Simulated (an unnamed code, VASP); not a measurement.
# YSb in two plane-wave programs, part 2 of 2

Wanted: the spread between two codes on one cell, functional and k mesh. The cell is taken from a series of VASP runs on this material, whose earlier steps may have relaxed, scaled or displaced it; both programs get it as it stands.

VASP 6.6.1 and the unnamed code.

So far: Starting point; VASP: relaxation of cell and atoms, r2SCAN with rVV10.

### 3. The unnamed code: relaxation of cell and atoms, r2SCAN with rVV10

Level of this step: the unnamed code beside VASP: Kohn-Sham DFT, plane waves, r2SCAN with rVV10 (unnamed code).

The unnamed code runs on its default PAW (the set named soft_2) files.

The same cell, functional, mesh and smearing now go to the unnamed code, which takes its cutoff from its data sets.

Input file input.yaml:

```yaml
crystal:
  lattice:
    - [0.0, 3.095, 3.095]
    - [3.095, 0.0, 3.095]
    - [3.095, 3.095, 0.0]
  atoms:
    - { symbol: Sb, position: [0.0, 0.0, 0.0] }
    - { symbol: "Y", position: [0.5, 0.5, 0.5] }
hamiltonian:
  xc: r2scan
  pseudopotentials: { kind: paw }
  dispersion: rvv10
kpoints:
  mp_grid: { grid: [6, 6, 6] }
scf:
  occupations: { method: gaussian, width: 0.03 }
relax:
  f_tol: 0.01
  max_steps: 60
  cell: { stress_tol: 0.05 }
output:
  forces: true
  stress: true
```

On the command line:

```console
$ dft run input.yaml --threads 4 --pin off --max-ram 9216MiB --backend cpu --events-out ev --progress --plain --runs-dir out
```

Numbers of over 12 decimals in the logs are rounded to 6 here.

The program printed:

```text
Engine: dft, aarch64-unknown-linux-gnu
Pseudopotentials: kind: paw
Pseudopotential: Sb, paw, valence charge 15, recommended cutoff 500 eV (meta_gga), Sb.paw
Pseudopotential: Y, paw, valence charge 11, recommended cutoff 500 eV (meta_gga), Y.paw
Functional definition: r2SCAN+rVV10
  parameter k0 = 0.174
  parameter k1 = 0.065
  parameter a1 = 4.9479
  exchange = r2scan_x(k0 = k0, k1 = k1, a1 = a1)
  correlation = r2scan_c + rvv10(11.95, 0.0093)
Crystal: 2 atoms, lattice volume = 59.294 Å³
Basis set: ecut = 500 eV, 1459 PW (Γ), exchange–correlation on 144×144×144 points (64 copies of the dense FFT grid, shifted against one another)
Bands: 17, of which v1, the nominal top of the filled ones, is band 13 counted from 1 (12 counted from 0)
Symmetry: 48 space group operations
Space group: Fm-3m (ITA 225), of the structure as read, at distance tolerance 3.9e-5 Å
k-points: 16 of 216
Non-local potential: Sb, projectors of the file, l = 0: 2, l = 1: 2, l = 2: 2, l = 3: 2
Non-local potential: Y, projectors of the file, l = 0: 3, l = 1: 2, l = 2: 2, l = 3: 1
PAW form: soft (Blöchl's): semilocal exchange-correlation on the pseudo side does not see the compensation charge
rVV10 density: all electrons in the spheres
PAW frozen core: Sb, regenerated for the run's functional (the file was generated under x = pbe(κ = 0.804, μ = 0.219515), c = pbe(β = 0.066725))
PAW frozen core: Y, regenerated for the run's functional (the file was generated under x = pbe(κ = 0.804, μ = 0.219515), c = pbe(β = 0.066725))
PAW one-centre angular grid: Sb, 590 points (default); XC on 160 Gauss nodes
PAW one-centre angular grid: Y, 590 points (default); XC on 160 Gauss nodes
Initial density: superposition of atomic densities (neutral atoms: chi_scale 0, normalization atom), corrected by the library's trained network
Initial wavefunctions: pseudopotential atomic-orbital guess
Functional: x = r2scan, c = r2scan + rvv10(b = 11.95, C = 0.0093); τ floored in thin density (d = 2e-4 eV/Å³)
SCF iter   1: F=—  HF=-10358.238085 eV  |F-HF|=—  |Δ(HF+E_count)|=         —  Δρ=6.60e-3  dr2=4.75e-2  dr2_τ=7.01e-3  ethr=1.77e-3  ⟨swp⟩=5.9  Hψ=1393  notcnv=0
preconditioner: auto → none  [insulator: Δε(μ)=0.311 eV  Ē_g=7.040 eV  σ=0.030 eV  W_gap=1.00  n_scr=14 (ndim 8)  ℏωp=13.6 eV  f_vac=0.000  D(μ)=0.00/eV (n_scr^D=0)  ε∞_Penn≈4.8]
SCF iter   2: F=—  HF=-10358.261510 eV  |F-HF|=—  |Δ(HF+E_count)|=   2.34e-2  Δρ=2.51e-3  dr2=2.00e-3  dr2_τ=1.30e-3  ethr=1.83e-4  ⟨swp⟩=3.0  Hψ=616  notcnv=0  defer=1
SCF iter   3: F=—  HF=-10358.261927 eV  |F-HF|=—  |Δ(HF+E_count)|=   4.17e-4  Δρ=1.43e-3  dr2=5.32e-4  dr2_τ=2.69e-5  ethr=7.69e-6  ⟨swp⟩=2.0  Hψ=502  notcnv=0  defer=1
SCF iter   4: F=—  HF=-10358.262226 eV  |F-HF|=—  |Δ(HF+E_count)|=   2.99e-4  Δρ=3.47e-4  dr2=4.53e-5  dr2_τ=2.35e-6  ethr=2.05e-6  ⟨swp⟩=2.0  Hψ=332  notcnv=0  defer=1
SCF iter   5: F=—  HF=-10358.262231 eV  |F-HF|=—  |Δ(HF+E_count)|=   5.02e-6  Δρ=4.59e-5  dr2=1.58e-6  dr2_τ=6.50e-8  ethr=1.74e-7  ⟨swp⟩=2.0  Hψ=452  notcnv=0  defer=1
SCF iter   6: F=—  HF=-10358.262232 eV  |F-HF|=—  |Δ(HF+E_count)|=   2.86e-7  Δρ=1.68e-5  dr2=1.92e-7  dr2_τ=5.59e-9  ethr=6.08e-9  ⟨swp⟩=3.0  Hψ=460  notcnv=0  defer=1
SCF iter   7: F=-10358.262232 eV  HF=-10358.262232 eV  |F-HF|=5.51e-10  |Δ(HF+E_count)|=   2.40e-8  Δρ=1.96e-6  dr2=2.86e-9  dr2_τ=4.89e-11  ethr=3.85e-10  ⟨swp⟩=4.2  Hψ=819  notcnv=0
SCF 1 converged in 7 iterations: F = -10358.262232 eV  dr2 = 2.86e-9
  greatest PAW one-centre occupation: 0.996 electrons in one spin orbital (limit 2), on the Y atom at site 1 (counted from 0), in its partial waves of l = 0
relax step   1: F+E_penalty+E_count = -10358.26223155 eV  Δ(F+E_penalty+E_count) = +0.000e0 eV  max|allowed force component| = 8.520e-29 eV/Å  Δτ_max = 0.0000 Å  P = -0.128 GPa  Ω = 59.294 Å³  (7 SCF iters, dr2 threshold 1.00e-7 eV, accepted)
[...]
relax step   2: F+E_penalty+E_count = -10358.26227347 eV  Δ(F+E_penalty+E_count) = -4.193e-5 eV  max|allowed force component| = 7.724e-30 eV/Å  Δτ_max = 0.0000 Å  P = +0.115 GPa  Ω = 59.077 Å³  energy of the carried Pulay correction = +3.306e-5 eV  (4 SCF iters, dr2 threshold 4.08e-8 eV, accepted)
[...]
relax step   3: F+E_penalty+E_count = -10358.26229467 eV  Δ(F+E_penalty+E_count) = -2.120e-5 eV  max|allowed force component| = 1.270e-29 eV/Å  Δτ_max = 0.0000 Å  P = -0.000 GPa  Ω = 59.180 Å³  energy of the carried Pulay correction = +1.738e-5 eV  (4 SCF iters, dr2 threshold 3.33e-8 eV, accepted)
[...]
relax step   4: F+E_penalty+E_count = -10358.26227892 eV  Δ(F+E_penalty+E_count) = +1.576e-5 eV  max|allowed force component| = 3.205e-30 eV/Å  Δτ_max = 0.0000 Å  P = -0.000 GPa  Ω = 59.180 Å³  stress off target by 4.18e-4 GPa  SCF on the basis re-selected at this cell (its energy is not comparable with the rows above)  (4 SCF iters)
basis re-selected at this cell: Δ(F+E_penalty+E_count) = +1.576e-5 eV, ΔP = -0.000 GPa vs the last step (what re-selecting the basis moved, of the pressure what is left beyond the Pulay correction that the steps carried, after the strain that the cell walked since its last selection, with what the two solves' SCF thresholds leave and, on support functions, any second-order correction that the steps lacked; it is no m [...]
SCF converged after 4 iterations
Free energy (F): -10358.262279 eV
Harris-Foulkes:  -10358.262279 eV  (|F-HF|=1.64e-11)
Internal energy: -10358.262279 eV  (E = F + TS)
E sigma→0 (E₀):  -10358.262279 eV
Fermi energy:    9.901474 eV
--- Per-component energies (eV) ---
  E_band       = -288.516727
  E_kinetic    = 512.264923
  E_local      = -2214.286266  (includes V_loc(G=0)·N_el)
  E_nonlocal   = 413.502072
  E_hartree    = 933.259803
  E_xc         = -293.222463
  E_vxc        = -325.716261  (∫ρ·V_xc dr)
  E_paw        = -7445.243110  (= ΣΔE_a)
  E_vpaw       = -559.662355  (= ΣTr[D̂ρ^β])
  E_aug_tail   = 0.000002  (compensation charges beyond the density's cutoff)
  E_vtau       = 18.861540  (kinetic-family band-sum trace: ∫τ·v_τ [+ j·A + Jᵃ·Aᵃ] dr)
  E_ewald      = -2264.889323
  E_core_change = 0.352084  (= ΣΔE_core)
  E_smearing   = -0.000000  (= −TS)
  E_closure    = -0.000000  (closes the sum)
  Σ components = -10358.262279   (vs F -10358.262279, Δ=0.00e0)
--- Forces (eV/Å), atoms counted from 1 ---
  atom   1  Sb    -0.00000000     0.00000000    -0.00000000
  atom   2  Y      0.00000000     0.00000000     0.00000000
  max |Σ_I F_I| component: 6.21e-30 eV/Å
--- Stress (GPa, compression-positive) ---
       -0.000418      -0.000000      -0.000000
       -0.000000      -0.000418      -0.000000
       -0.000000      -0.000000      -0.000418
  P = ⅓ Tr σ = -0.0004 GPa (-0.004 kbar)
--- Relaxed structure (3 steps of the walk, 3 accepted, 1 SCFs on fresh bases) ---
  F+E_penalty+E_count = -10358.26227892 eV   max|allowed force component| = 3.205e-30 eV/Å   (the final SCF, on the basis selected at the relaxed cell)
  cell:  # Å, volume = 59.1801 Å³
    - [0, 3.093014, 3.093014]
    - [3.093014, 0, 3.093014]
    - [3.093014, 3.093014, 0]
  atoms:
    - { symbol: Sb, position: [0, 0, 0] }
    - { symbol: Y, position: [0.5, 0.5, 0.5] }
```

It took 5.6 s on 4 threads of Arm Neoverse V2, shared host; peak memory 0.56 GiB; 20 s of CPU time.

### 4. Side by side

Known differences besides the potentials themselves: VASP keeps PBE cores, the unnamed code makes them for the functional; both relaxations stop at a tolerance, which leaves soft axes loose, and VASP keeps its plane-wave basis; the data sets hold 26 valence electrons in the unnamed code (default PAW (the set named soft_2) files) and 16 in VASP; the cutoff is 500 eV in the unnamed code and 450 eV in VASP; the unnamed code adds a Pulay correction to the stress that steers its cell, VASP none. Total energies have different zeros and are not compared.

The two programs side by side:

```csv
quantity,unnamed code,VASP,difference
volume (Å³),59.18,59.39,-0.35 %
"edge a after relaxation, in the typed setting (Å)",4.374,4.379,-0.12 %
```

The walks stopped with 0.00 GPa left in the unnamed code and 0.01 GPa in VASP; each walk ends within a tolerance, so the volume difference is uncertain by about these residues over the bulk modulus, most in soft cells.

### 5. Outcome

- difference in volume (relaxation of cell and atoms, r2SCAN with rVV10): -0.35 %

**Reading.** The difference in volume is -0.35 % (relaxation of cell and atoms, r2SCAN with rVV10), within the 1.2 % picked in this series as the mark of a large difference, as far as the stopping tolerances let one tell. How closely two codes agree says nothing of how well the functional describes the real material.

[Lines on the potential files, build, host, timing and source positions are cut from VASP's logs without a mark.]

[Logs are printed without paths, hosts, clocks, repeated set-up lines and the standing remarks that a program may print on its own settings, such as how far it seeks lower states.]

[Hosts, paths, dates, database ids (printed as entryN), source tags and the programs' standing remarks are cut or masked in the printed files.]
